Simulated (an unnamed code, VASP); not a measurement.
**Cross-check of TaN between VASP and the unnamed code**

Aim: how closely do two programs agree when they are given the same cell, functional and k mesh? The structure shown is the end of the unnamed-code relaxation below.

Method: plane waves, with VASP 6.6.1 beside it; PBEsol, in the unnamed code.

**1. Starting point**

Symmetry: P6/mmm, No. 191, hexagonal system. The conventional cell has a = 5.292 Å, b = 5.292 Å, c = 2.920 Å, α = 90.00°, β = 90.00°, γ = 120.00°. N has 6 Ta at 2.11 to 2.65 Å nearest. Ta has 6 N at 2.65 Å and 2 Ta at 2.92 Å nearest. Nearest to Ta lie 6 N at 2.11 Å. Farther neighbours and most contacts between anions are not listed.

**2. The unnamed code: relaxation, PBEsol**

The unnamed code runs on its PAW soft_1 files.

This run makes the geometry at which the two programs are then compared.

Input file input.yaml:

```yaml
crystal:
  lattice:
    - [5.2825290258, 0.0, 0.0]
    - [-2.6412645129, 4.5748043326, 0.0]
    - [0.0, 0.0, 2.9303564654]
  atoms:
    - { symbol: "N", position: [0.5, 0.0, 0.0] }
    - { symbol: "N", position: [0.5, 0.5, 0.0] }
    - { symbol: "N", position: [0.0, 0.5, 0.0] }
    - { symbol: Ta, position: [0.0, 0.0, 0.0] }
    - { symbol: Ta, position: [0.3333333333, 0.6666666667, 0.5] }
    - { symbol: Ta, position: [0.6666666667, 0.3333333333, 0.5] }
kpoints:
  mp_grid: { grid: [9, 9, 12] }
hamiltonian:
  xc: pbesol
  pseudopotentials: { kind: paw, paw: { folder: soft_1 }, xc_functional: pbe }
scf:
  occupations: { method: methfessel_paxton, width: 0.2 }
output:
  forces: true
  stress: true
  eigenvalues: true
relax:
  adjacent_minimum: "off"
  f_tol: 0.001
  max_steps: 60
  cell: { stress_tol: 0.01, fix: [volume] }
```

Started as:

```
> dft run input.yaml --threads 8 --pin off --max-ram 16384MiB --backend cpu --events-out ev --progress --plain --runs-dir out
```

Numbers of over 12 decimals in the logs are rounded to 6 here.

What it wrote:

```text
Engine: dft, aarch64-unknown-linux-gnu
Pseudopotentials: kind: paw
Pseudopotential: N, paw, valence charge 5, recommended cutoff 420 eV (normal), soft_1/N.paw
Pseudopotential: Ta, paw, valence charge 13, recommended cutoff 420 eV (normal), soft_1/Ta.paw
Functional definition: PBEsol
  exchange = pbesol_x
  correlation = pbesol_c
Crystal: 6 atoms, lattice volume = 70.817 Å³
Basis set: ecut = 420 eV, 1347 PW (Γ), exchange–correlation on 72×72×40 points (8 copies of the dense FFT grid, shifted against one another)
Bands: 33, of which v1, the nominal top of the filled ones, is band 27 counted from 1 (26 counted from 0)
Symmetry: 24 space group operations
Space group: P6/mmm (ITA 191), of the structure as read, at distance tolerance 4.1e-5 Å
k-points: 84 of 972
Non-local potential: N, projectors of the file, l = 0: 2, l = 1: 2, l = 2: 1
Non-local potential: Ta, projectors of the file, l = 0: 3, l = 1: 2, l = 2: 2, l = 3: 1
PAW form: soft (Blöchl's): semilocal exchange-correlation on the pseudo side does not see the compensation charge
PAW frozen core: N, regenerated for the run's functional, and the local potential with it (the file was generated under x = pbe(κ = 0.804, μ = 0.219515), c = pbe(β = 0.066725))
PAW frozen core: Ta, regenerated for the run's functional, and the local potential with it (the file was generated under x = pbe(κ = 0.804, μ = 0.219515), c = pbe(β = 0.066725))
PAW one-centre angular grid: N, 110 points (default); XC on 64 Gauss nodes
PAW one-centre angular grid: Ta, 590 points (default); XC on 64 Gauss nodes
Initial density: superposition of atomic densities (chi_scale 0.1, normalization cell, long waves kept (reshape's long-wave potential 0.02 eV rms))
Initial wavefunctions: pseudopotential atomic-orbital guess
Functional: x = pbesol(κ = 0.804, μ = 0.123457), c = pbesol(β = 0.046)
SCF iter   1: F=—  HF=-30563.970915 eV  |F-HF|=—  |Δ(HF+E_count)|=         —  Δρ=6.95e-2  dr2=4.45e0  ethr=3.10e-3  ⟨swp⟩=4.5  Hψ=10838  notcnv=0
preconditioner: auto → Kerker (q_TF=auto, 2.608 Å⁻¹)  [metal: Δε(μ)=0.062 eV  Ē_g=9.278 eV  σ=0.200 eV  W_gap=0.26  n_scr=26 (ndim 8)  ℏωp=24.2 eV  f_vac=0.000  D(μ)=0.88/eV (n_scr^D=6)]
SCF iter   2: F=—  HF=-30563.144653 eV  |F-HF|=—  |Δ(HF+E_count)|=   8.26e-1  S|Δr|=    0.00e0  Δρ=3.49e-2  dr2=8.80e-1  ethr=3.10e-3  ⟨swp⟩=2.0  Hψ=4858  notcnv=0  defer=88
SCF iter   3: F=—  HF=-30562.964092 eV  |F-HF|=—  |Δ(HF+E_count)|=   1.81e-1  S|Δr|=    0.00e0  Δρ=1.14e-2  dr2=9.48e-2  ethr=1.63e-3  ⟨swp⟩=2.0  Hψ=3212  notcnv=0  defer=88
SCF iter   4: F=—  HF=-30562.938631 eV  |F-HF|=—  |Δ(HF+E_count)|=   2.55e-2  S|Δr|=    0.00e0  Δρ=2.89e-3  dr2=9.84e-3  ethr=1.76e-4  ⟨swp⟩=2.0  Hψ=4141  notcnv=0  defer=70
SCF iter   5: F=—  HF=-30562.936337 eV  |F-HF|=—  |Δ(HF+E_count)|=   2.29e-3  S|Δr|=    0.00e0  Δρ=1.08e-3  dr2=6.83e-4  ethr=1.82e-5  ⟨swp⟩=2.0  Hψ=3088  notcnv=0  defer=68
SCF iter   6: F=—  HF=-30562.936138 eV  |F-HF|=—  |Δ(HF+E_count)|=   1.99e-4  S|Δr|=    0.00e0  Δρ=2.03e-4  dr2=3.91e-5  ethr=1.27e-6  ⟨swp⟩=2.1  Hψ=3644  notcnv=0  defer=68
SCF iter   7: F=—  HF=-30562.936130 eV  |F-HF|=—  |Δ(HF+E_count)|=   7.99e-6  S|Δr|=    0.00e0  Δρ=5.61e-5  dr2=2.31e-6  ethr=7.23e-8  ⟨swp⟩=2.0  Hψ=3949  notcnv=0  defer=68
SCF iter   8: F=-30562.936130 eV  HF=-30562.936130 eV  |F-HF|=2.03e-8  |Δ(HF+E_count)|=   5.02e-7  S|Δr|=    0.00e0  Δρ=7.77e-6  dr2=3.90e-8  ethr=1.85e-10  ⟨swp⟩=7.4  Hψ=13215  notcnv=0
SCF 1 converged in 8 iterations: F = -30562.936130 eV  dr2 = 3.90e-8
  greatest PAW one-centre occupation: 0.999 electrons in one spin orbital (limit 2), on the Ta atom at site 5 (counted from 0), in its partial waves of l = 0
relax step   1: F+E_penalty+E_count = -30562.93612997 eV  Δ(F+E_penalty+E_count) = +0.000e0 eV  max|allowed force component| = 9.252e-18 eV/Å  Δτ_max = 0.0000 Å  P = -11.222 GPa  Ω = 70.817 Å³  fix = [volume]  reactions: volume -11.222 GPa  (8 SCF iters, dr2 threshold 1.00e-7 eV, accepted)
[...]
relax step   5: F+E_penalty+E_count = -30562.93786754 eV  Δ(F+E_penalty+E_count) = -5.061e-6 eV  max|allowed force component| = 1.758e-16 eV/Å  Δτ_max = 0.0000 Å  P = -10.822 GPa  Ω = 70.817 Å³  fix = [volume]  reactions: volume -10.822 GPa  stress off target by 1.11e-2 GPa on what of the cell is left free  SCF on the basis re-selected at this cell (its energy is not comparable with the rows above)  (6 SCF iters)
[...]
relax step   6: F+E_penalty+E_count = -30562.93786756 eV  Δ(F+E_penalty+E_count) = -2.074e-8 eV  max|allowed force component| = 1.388e-17 eV/Å  Δτ_max = 0.0000 Å  P = -10.819 GPa  Ω = 70.817 Å³  energy of the carried Pulay correction = -7.214e-8 eV  fix = [volume]  reactions: volume -10.819 GPa  (3 SCF iters, dr2 threshold 3.08e-10 eV, accepted)
[...]
relax step   7: F+E_penalty+E_count = -30562.93786997 eV  Δ(F+E_penalty+E_count) = -2.407e-6 eV  max|allowed force component| = 3.701e-17 eV/Å  Δτ_max = 0.0000 Å  P = -10.819 GPa  Ω = 70.817 Å³  fix = [volume]  reactions: volume -10.819 GPa  stress off target by 3.11e-6 GPa on what of the cell is left free  SCF on the basis re-selected at this cell (its energy is not comparable with the rows above)  (4 SCF iters)
basis re-selected at this cell: Δ(F+E_penalty+E_count) = -2.407e-6 eV, ΔP = +0.000 GPa vs the last step (what re-selecting the basis moved, of the pressure what is left beyond the Pulay correction that the steps carried, after the strain that the cell walked since its last selection, with what the two solves' SCF thresholds leave and, on support functions, any second-order correction that the steps lacked; it is no m [...]
SCF converged after 4 iterations
Stability not checked: this state was not tested for a lower state beside it, because cold or Methfessel-Paxton smearing, or corrected tetrahedra, fill the levels in a way that the test cannot read (fill_not_monotonic; see scf.lower_state_search)
Free energy (F): -30562.937870 eV
Harris-Foulkes:  -30562.937870 eV  (|F-HF|=1.82e-11)
Internal energy: -30562.942895 eV  (E = F + TS)
E sigma→0 (E₀):  -30562.939126 eV
Entropy (-TS):   0.005025 eV (0.838 meV/atom)
Fermi energy:    18.487689 eV
--- Per-component energies (eV) ---
  E_band       = -273.738949
  E_kinetic    = 1559.290058
  E_local      = -2123.548994  (includes V_loc(G=0)·N_el)
  E_nonlocal   = 80.090861
  E_hartree    = 754.897784
  E_xc         = -1132.050090
  E_vxc        = -924.122641  (∫ρ·V_xc dr)
  E_paw        = -24913.282373  (= ΣΔE_a)
  E_vpaw       = -375.246634  (= ΣTr[D̂ρ^β])
  E_aug_tail   = 0.002846  (compensation charges beyond the density's cutoff)
  E_ewald      = -4789.068420
  E_core_change = 0.725435  (= ΣΔE_core)
  E_smearing   = 0.005025  (= −TS)
  E_closure    = -0.000000  (closes the sum)
  Σ components = -30562.937870   (vs F -30562.937870, Δ=0.00e0)
--- Forces (eV/Å), atoms counted from 1 ---
  atom   1  N     -0.00000000    -0.00000000     0.00000000
  atom   2  N      0.00000000     0.00000000     0.00000000
  atom   3  N      0.00000000    -0.00000000     0.00000000
  atom   4  Ta     0.00000000    -0.00000000     0.00000000
  atom   5  Ta     0.00000000    -0.00000000     0.00000000
  atom   6  Ta     0.00000000     0.00000000    -0.00000000
  max |Σ_I F_I| component: 1.47e-29 eV/Å
--- Stress (GPa, compression-positive) ---
      -10.818780      -0.000000      -0.000000
        0.000000     -10.818780       0.000000
       -0.000000       0.000000     -10.818784
  P = ⅓ Tr σ = -10.8188 GPa (-108.188 kbar)
--- Band table (eV; the first three rows and the last of 84) ---
  k-point 0: bands = [... 23 lower, 15.3902, 15.9836, 16.3206, 17.2141, 17.2141, 19.3351, 19.3351, 19.3712, ... 2 higher]
  k-point 1: bands = [... 23 lower, 15.3108, 16.0189, 16.6346, 17.3678, 17.3678, 19.4386, 19.4386, 19.4487, ... 2 higher]
  k-point 2: bands = [... 23 lower, 15.5810, 16.1184, 17.4579, 17.7545, 17.7545, 18.8036, 18.8036, 19.6703, ... 2 higher]
  k-point 83: bands = [... 23 lower, 14.8662, 16.1051, 16.1051, 16.7257, 20.9051, 20.9172, 20.9172, 20.9279, ... 2 higher]
--- Relaxed structure (5 steps of the walk, 4 accepted, 2 SCFs on fresh bases) ---
  F+E_penalty+E_count = -30562.93786997 eV   max|allowed force component| = 3.701e-17 eV/Å   (the final SCF, on the basis selected at the relaxed cell)
  cell:  # Å, volume = 70.8166 Å³
    - [5.291760, 0, 0]
    - [-2.645880, 4.582799, 0]
    - [0, 0, 2.920142]
  atoms:
    - { symbol: N, position: [0.500000, 0, 0] }
    - { symbol: N, position: [0.500000, 0.500000, 0] }
    - { symbol: N, position: [-2.7755575615628914e-17, 0.500000, 0] }
    - { symbol: Ta, position: [0, 0, 0] }
    - { symbol: Ta, position: [0.333333, 0.666667, 0.500000] }
    - { symbol: Ta, position: [0.666667, 0.333333, 0.500000] }
```

The job ended after 22 s (8 threads of Arm Neoverse N1, shared host; peak memory 0.54 GiB).

**3. VASP: single point, PBEsol, pair 1**

The same cell, functional, mesh and smearing now go to VASP, with its own data sets.

Lines of VASP's logs that name or quote its potential files are left out.

Input file INCAR:

```
SYSTEM = TaN
PREC = Accurate
ENCUT = 600
EDIFF = 1E-06
NELM = 120
ISMEAR = 1
SIGMA = 0.2
LREAL = .FALSE.
ALGO = Normal
GGA = PS
NBANDS = 30
LASPH = .TRUE.
LORBIT = 11
LWAVE = .FALSE.
LCHARG = .FALSE.
ISIF = 2
GGA_COMPAT = .FALSE.
KPAR = 2
```

Input file POSCAR:

```
TaN
1.0
    5.2917601536      0.0000000000      0.0000000000
   -2.6458800768      4.5827987237      0.0000000000
    0.0000000000      0.0000000000      2.9201417541
N Ta
3 3
Direct
    0.5000000000      0.0000000000      0.0000000000
    0.5000000000      0.5000000000      0.0000000000
    0.0000000000      0.5000000000      0.0000000000
    0.0000000000      0.0000000000      0.0000000000
    0.3333333333      0.6666666667      0.5000000000
    0.6666666667      0.3333333333      0.5000000000
```

Input file KPOINTS:

```
Automatic mesh
0
Gamma
9 9 12
0 0 0
```

PAW data sets: N and Ta_pv (PBE family, release 64).

Started as:

```
> mpirun -np 2 vasp_std
```

What it wrote:

```text
[banner, memory and clock lines left out]
running    2 mpi-ranks, on    1 nodes
 distrk:  each k-point on    1 cores,    2 groups
 distr:  one band on    1 cores,    1 groups

 POSCAR found type information on POSCAR N Ta
 POSCAR found :  2 types and       6 ions
|                                                                             |
|               ----> ADVICE to this user running VASP <----                  |
|                                                                             |
|     You enforced a specific xc type in the INCAR file but a different       |
|     [... a line on the potential file left out ...]
|     I HOPE YOU KNOW WHAT YOU ARE DOING!                                     |
|                                                                             |

 LDA part: xc-table for (Slater+PW92), standard interpolation
 POSCAR, INCAR and KPOINTS ok, starting setup
 FFT: planning ... GRIDC
 FFT: planning ... GRID_SOFT
 FFT: planning ... GRID
 WAVECAR not read
 entering main loop
       N       E                     dE             d eps       ncg     rms          rms(c)
DAV:   1     0.472549450412E+03    0.47255E+03   -0.28722E+04  5040   0.185E+03
DAV:   2    -0.453429469407E+02   -0.51789E+03   -0.49975E+03  5800   0.509E+02
DAV:   3    -0.778899981428E+02   -0.32547E+02   -0.31825E+02  6288   0.120E+02
DAV:   4    -0.786518833370E+02   -0.76189E+00   -0.74855E+00  6302   0.171E+01
DAV:   5    -0.786701335208E+02   -0.18250E-01   -0.18208E-01  6328   0.214E+00    0.430E+01
DAV:   6    -0.692815805548E+02    0.93886E+01   -0.54830E+01  6448   0.415E+01    0.187E+01
DAV:   7    -0.688316107834E+02    0.44997E+00   -0.50439E+00  6574   0.153E+01    0.106E+01
DAV:   8    -0.686743232386E+02    0.15729E+00   -0.10580E+00  6558   0.547E+00    0.358E+00
DAV:   9    -0.686404194103E+02    0.33904E-01   -0.14315E-01  6452   0.299E+00    0.491E-01
DAV:  10    -0.686394760384E+02    0.94337E-03   -0.26727E-02  6412   0.885E-01    0.212E-01
DAV:  11    -0.686388163810E+02    0.65966E-03   -0.63811E-03  6362   0.475E-01    0.580E-02
DAV:  12    -0.686387678627E+02    0.48518E-04   -0.34449E-04  6496   0.122E-01    0.205E-02
DAV:  13    -0.686387677873E+02    0.75383E-07   -0.22110E-05  6710   0.272E-02    0.589E-03
DAV:  14    -0.686387677847E+02    0.26284E-08   -0.13582E-06  4144   0.844E-03
   1 F= -.68638768E+02 E0= -.68640480E+02  d E =0.513677E-02
```

From OUTCAR (step 3):

```text
ion  position               nearest neighbor table
   1  0.500  0.000  0.000-   5 2.11   6 2.11   5 2.11   6 2.11   4 2.65   4 2.65
   2  0.500  0.500  0.000-   5 2.11   6 2.11   5 2.11   6 2.11   4 2.65   4 2.65
   3  0.000  0.500  0.000-   5 2.11   6 2.11   5 2.11   6 2.11   4 2.65   4 2.65
   4  0.000  0.000  0.000-   2 2.65   3 2.65   3 2.65   2 2.65   1 2.65   1 2.65   6 3.39   5 3.39
                             6 3.39   5 3.39   6 3.39   6 3.39   5 3.39   5 3.39   6 3.39   5 3.39
   5  0.333  0.667  0.500-   1 2.11   1 2.11   3 2.11   3 2.11   2 2.11   2 2.11   6 3.06   6 3.06
                             6 3.06   4 3.39   4 3.39   4 3.39   4 3.39   4 3.39   4 3.39
   6  0.667  0.333  0.500-   1 2.11   1 2.11   3 2.11   3 2.11   2 2.11   2 2.11   5 3.06   5 3.06
                             5 3.06   4 3.39   4 3.39   4 3.39   4 3.39   4 3.39   4 3.39

  LATTYP: Found a hexagonal cell.
 ALAT       =     5.2917601536
 C/A-ratio  =     0.5518280628

 Subroutine GETGRP returns: Found 24 space group operations
 (whereof 24 operations were pure point group operations)

The static configuration has the point symmetry D_6h.

 Found     84 irreducible k-points:

   k-points           NKPTS =     84   k-points in BZ     NKDIM =     84   number of bands    NBANDS=     30

   dimension x,y,z NGX =    42 NGY =   42 NGZ =   24
   dimension x,y,z NGXF=    84 NGYF=   84 NGZF=   48

   ENCUT  =  600.0 eV  44.10 Ry    6.64 a.u.  10.57 10.57  5.83*2*pi/ulx,y,z

   NELECT =      48.0000    total number of electrons

 k-points in reciprocal lattice and weights: Automatic mesh
   0.00000000  0.00000000  0.00000000       0.001
   0.11111111  0.00000000  0.00000000       0.006
   0.22222222 -0.00000000  0.00000000       0.006
   0.33333333  0.00000000  0.00000000       0.006
   0.44444444 -0.00000000  0.00000000       0.006
   0.11111111  0.11111111  0.00000000       0.006
   0.22222222  0.11111111  0.00000000       0.012
   0.33333333  0.11111111  0.00000000       0.012
   0.44444444  0.11111111  0.00000000       0.006
[...]
0.33333333  0.22222222  0.50000000       0.012
   0.33333333  0.33333333  0.50000000       0.002

 average (electrostatic) potential at core
       1 -62.2734       2 -62.2734       3 -62.2734       4 -35.9751       5 -36.2663
       6 -36.2663

 E-fermi :   7.6415

 k-point     1 :       0.0000    0.0000    0.0000
  band No.  band energies     occupation
    ...
     21       4.5595      2.00000
     22       5.1541      2.00000
     23       5.4734      2.00000
     24       6.3585      2.00000
     25       6.3585      2.00000
     26       8.4767     -0.00000
     27       8.4767     -0.00000
     28       8.5335     -0.00000
     29       9.6327     -0.00000
     30       9.6327     -0.00000

 k-point     2 :       0.1111    0.0000    0.0000
  band No.  band energies     occupation
    ...
     21       4.4484      2.00000
     22       4.6042      2.00000
     23       5.7674      2.00000
     24       6.4785      2.00000
     25       7.0805      2.00053
     26       8.5462     -0.00000
     27       8.6624     -0.00000
     28       8.7783     -0.00000
     29       9.1424     -0.00000
     30       9.7063     -0.00000

 k-point     3 :       0.2222   -0.0000    0.0000
  band No.  band energies     occupation
    ...
     20       3.7120      2.00000
     21       4.0551      2.00000
     22       4.5992      2.00000
     23       6.0332      2.00000
     24       6.7995      2.00000
     25       8.1534     -0.00177
     26       8.3757     -0.00000
     27       8.7415     -0.00000
     28       9.1435     -0.00000
     29       9.5735     -0.00000
    ...

  Total       -4.4735783     -4.4735783     -4.3290475      0.0000000     -0.0000000      0.0000000
  in kB     -101.2117089   -101.2117089    -97.9417958      0.0000000     -0.0000000      0.0000000
  external PRESSURE =    -100.1217379 kB  Pullay stress =       0.0000000 kB

  energy-cutoff  :      600.00
  volume of cell :       70.82
      direct lattice vectors                 reciprocal lattice vectors
     5.291760154  0.000000000  0.000000000     0.188973039  0.109103635  0.000000000
    -2.645880077  4.582798724  0.000000000     0.000000000  0.218207270  0.000000000
     0.000000000  0.000000000  2.920141754     0.000000000  0.000000000  0.342449129

 POSITION                                       TOTAL-FORCE (eV/Angst)
 -----------------------------------------------------------------------------------
      2.64588      0.00000      0.00000        -0.000000      0.000000     -0.000000
      1.32294      2.29140      0.00000        -0.000000      0.000000     -0.000000
     -1.32294      2.29140      0.00000        -0.000000      0.000000     -0.000000
      0.00000      0.00000      0.00000        -0.000000      0.000000     -0.000000
     -0.00000      3.05520      1.46007        -0.000000      0.000000      0.000000
      2.64588      1.52760      1.46007         0.000000      0.000000     -0.000000
 -----------------------------------------------------------------------------------
    total drift:                                0.000000      0.000000     -0.000000

  FREE ENERGIE OF THE ION-ELECTRON SYSTEM (eV)
  ---------------------------------------------------
  free  energy   TOTEN  =       -68.6387677847 eV

  energy  without entropy=      -68.6439045588  energy(sigma->0) =      -68.64048004

 total charge
# of ion       s       p       d       tot
------------------------------------------
    1        1.238   2.508   0.000   3.746
    2        1.238   2.508   0.000   3.746
    3        1.238   2.508   0.000   3.746
    4        0.268   6.100   2.221   8.590
    5        0.312   6.288   2.369   8.969
    6        0.312   6.288   2.369   8.969
--------------------------------------------------
tot          4.606  26.202   6.959  37.766

[... 3 further parts left out ...]
```

The run ends at a pressure of -10.01 GPa.

**4. Side by side**

Known differences besides the potentials themselves: the data sets hold 54 valence electrons in the unnamed code (on its PAW soft_1 files) and 48 in VASP; the cutoff is 420 eV in the unnamed code and 600 eV in VASP; the unnamed code makes its cores anew for this functional, VASP keeps those of its PBE data sets; the unnamed code's pressure holds a Pulay correction, VASP's none. Total energies have different zeros and are not compared.

Compared:

```
      quantity  unnamed   VASP  difference
pressure (GPa)  -10.82  -10.01       -0.81
```

**5. The unnamed code: relaxation, PBEsol**

This run makes the geometry at which the two programs are then compared. The cell compared in this pair holds 72.18 Å³, against 70.82 Å³ for the pair before.

The structure compared here is the end of the unnamed-code relaxation.

Changes to input.yaml since step 2:

```diff
@@ -2,5 +2,5 @@
   lattice:
-    - [5.2825290258, 0.0, 0.0]
-    - [-2.6412645129, 4.5748043326, 0.0]
-    - [0.0, 0.0, 2.9303564654]
+    - [5.325466541, 0.0, 0.0]
+    - [-2.6627332705, 4.6119893115, 0.0]
+    - [0.0, 0.0, 2.9387418846]
   atoms:
```

Started as:

```
> dft run input.yaml --threads 8 --pin off --max-ram 16384MiB --backend cpu --events-out ev --progress --plain --runs-dir out
```

What it wrote:

```text
[...]
Crystal: 6 atoms, lattice volume = 72.178 Å³
Basis set: ecut = 420 eV, 1407 PW (Γ), exchange–correlation on 72×72×40 points (8 copies of the dense FFT grid, shifted against one another)
Bands: 33, of which v1, the nominal top of the filled ones, is band 27 counted from 1 (26 counted from 0)
Symmetry: 24 space group operations
[...]
k-points: 84 of 972
[...]
cell:  # Å, volume = 72.1784 Å³
    - [5.334474, 0.0, 0.0]
    - [-2.667237, 4.619790, 0.0]
    - [0.0, 0.0, 2.928826]
  atoms:
    - { symbol: N, position: [0.5, 0, 0.0] }
    - { symbol: N, position: [0.5, 0.500000, 0.0] }
    - { symbol: N, position: [-2.7755575615628914e-17, 0.500000, 0.0] }
    - { symbol: Ta, position: [0, 0, 0.0] }
    - { symbol: Ta, position: [0.333333, 0.666667, 0.5] }
    - { symbol: Ta, position: [0.666667, 0.333333, 0.5] }
[key lines of the parts left out:]
SCF converged after 4 iterations
Free energy (F): -30562.825929 eV
Fermi energy:    18.086583 eV
P = ⅓ Tr σ = -15.4415 GPa (-154.415 kbar)
```

It took 19 s on 8 threads of Arm Neoverse N1, shared host; peak memory 0.55 GiB.

(Part 1 of 2 ends here.)

[Lines on the potential files, build, host, timing and source positions are cut from VASP's logs without a mark.]

[Logs are printed without paths, hosts, clocks, repeated set-up lines and the standing remarks that a program may print on its own settings, such as how far it seeks lower states.]

[Hosts, paths, dates, database ids (printed as entryN), source tags and the programs' standing remarks are cut or masked in the printed files.]

[VASP runs that did not converge can be left out without a line of their own.]
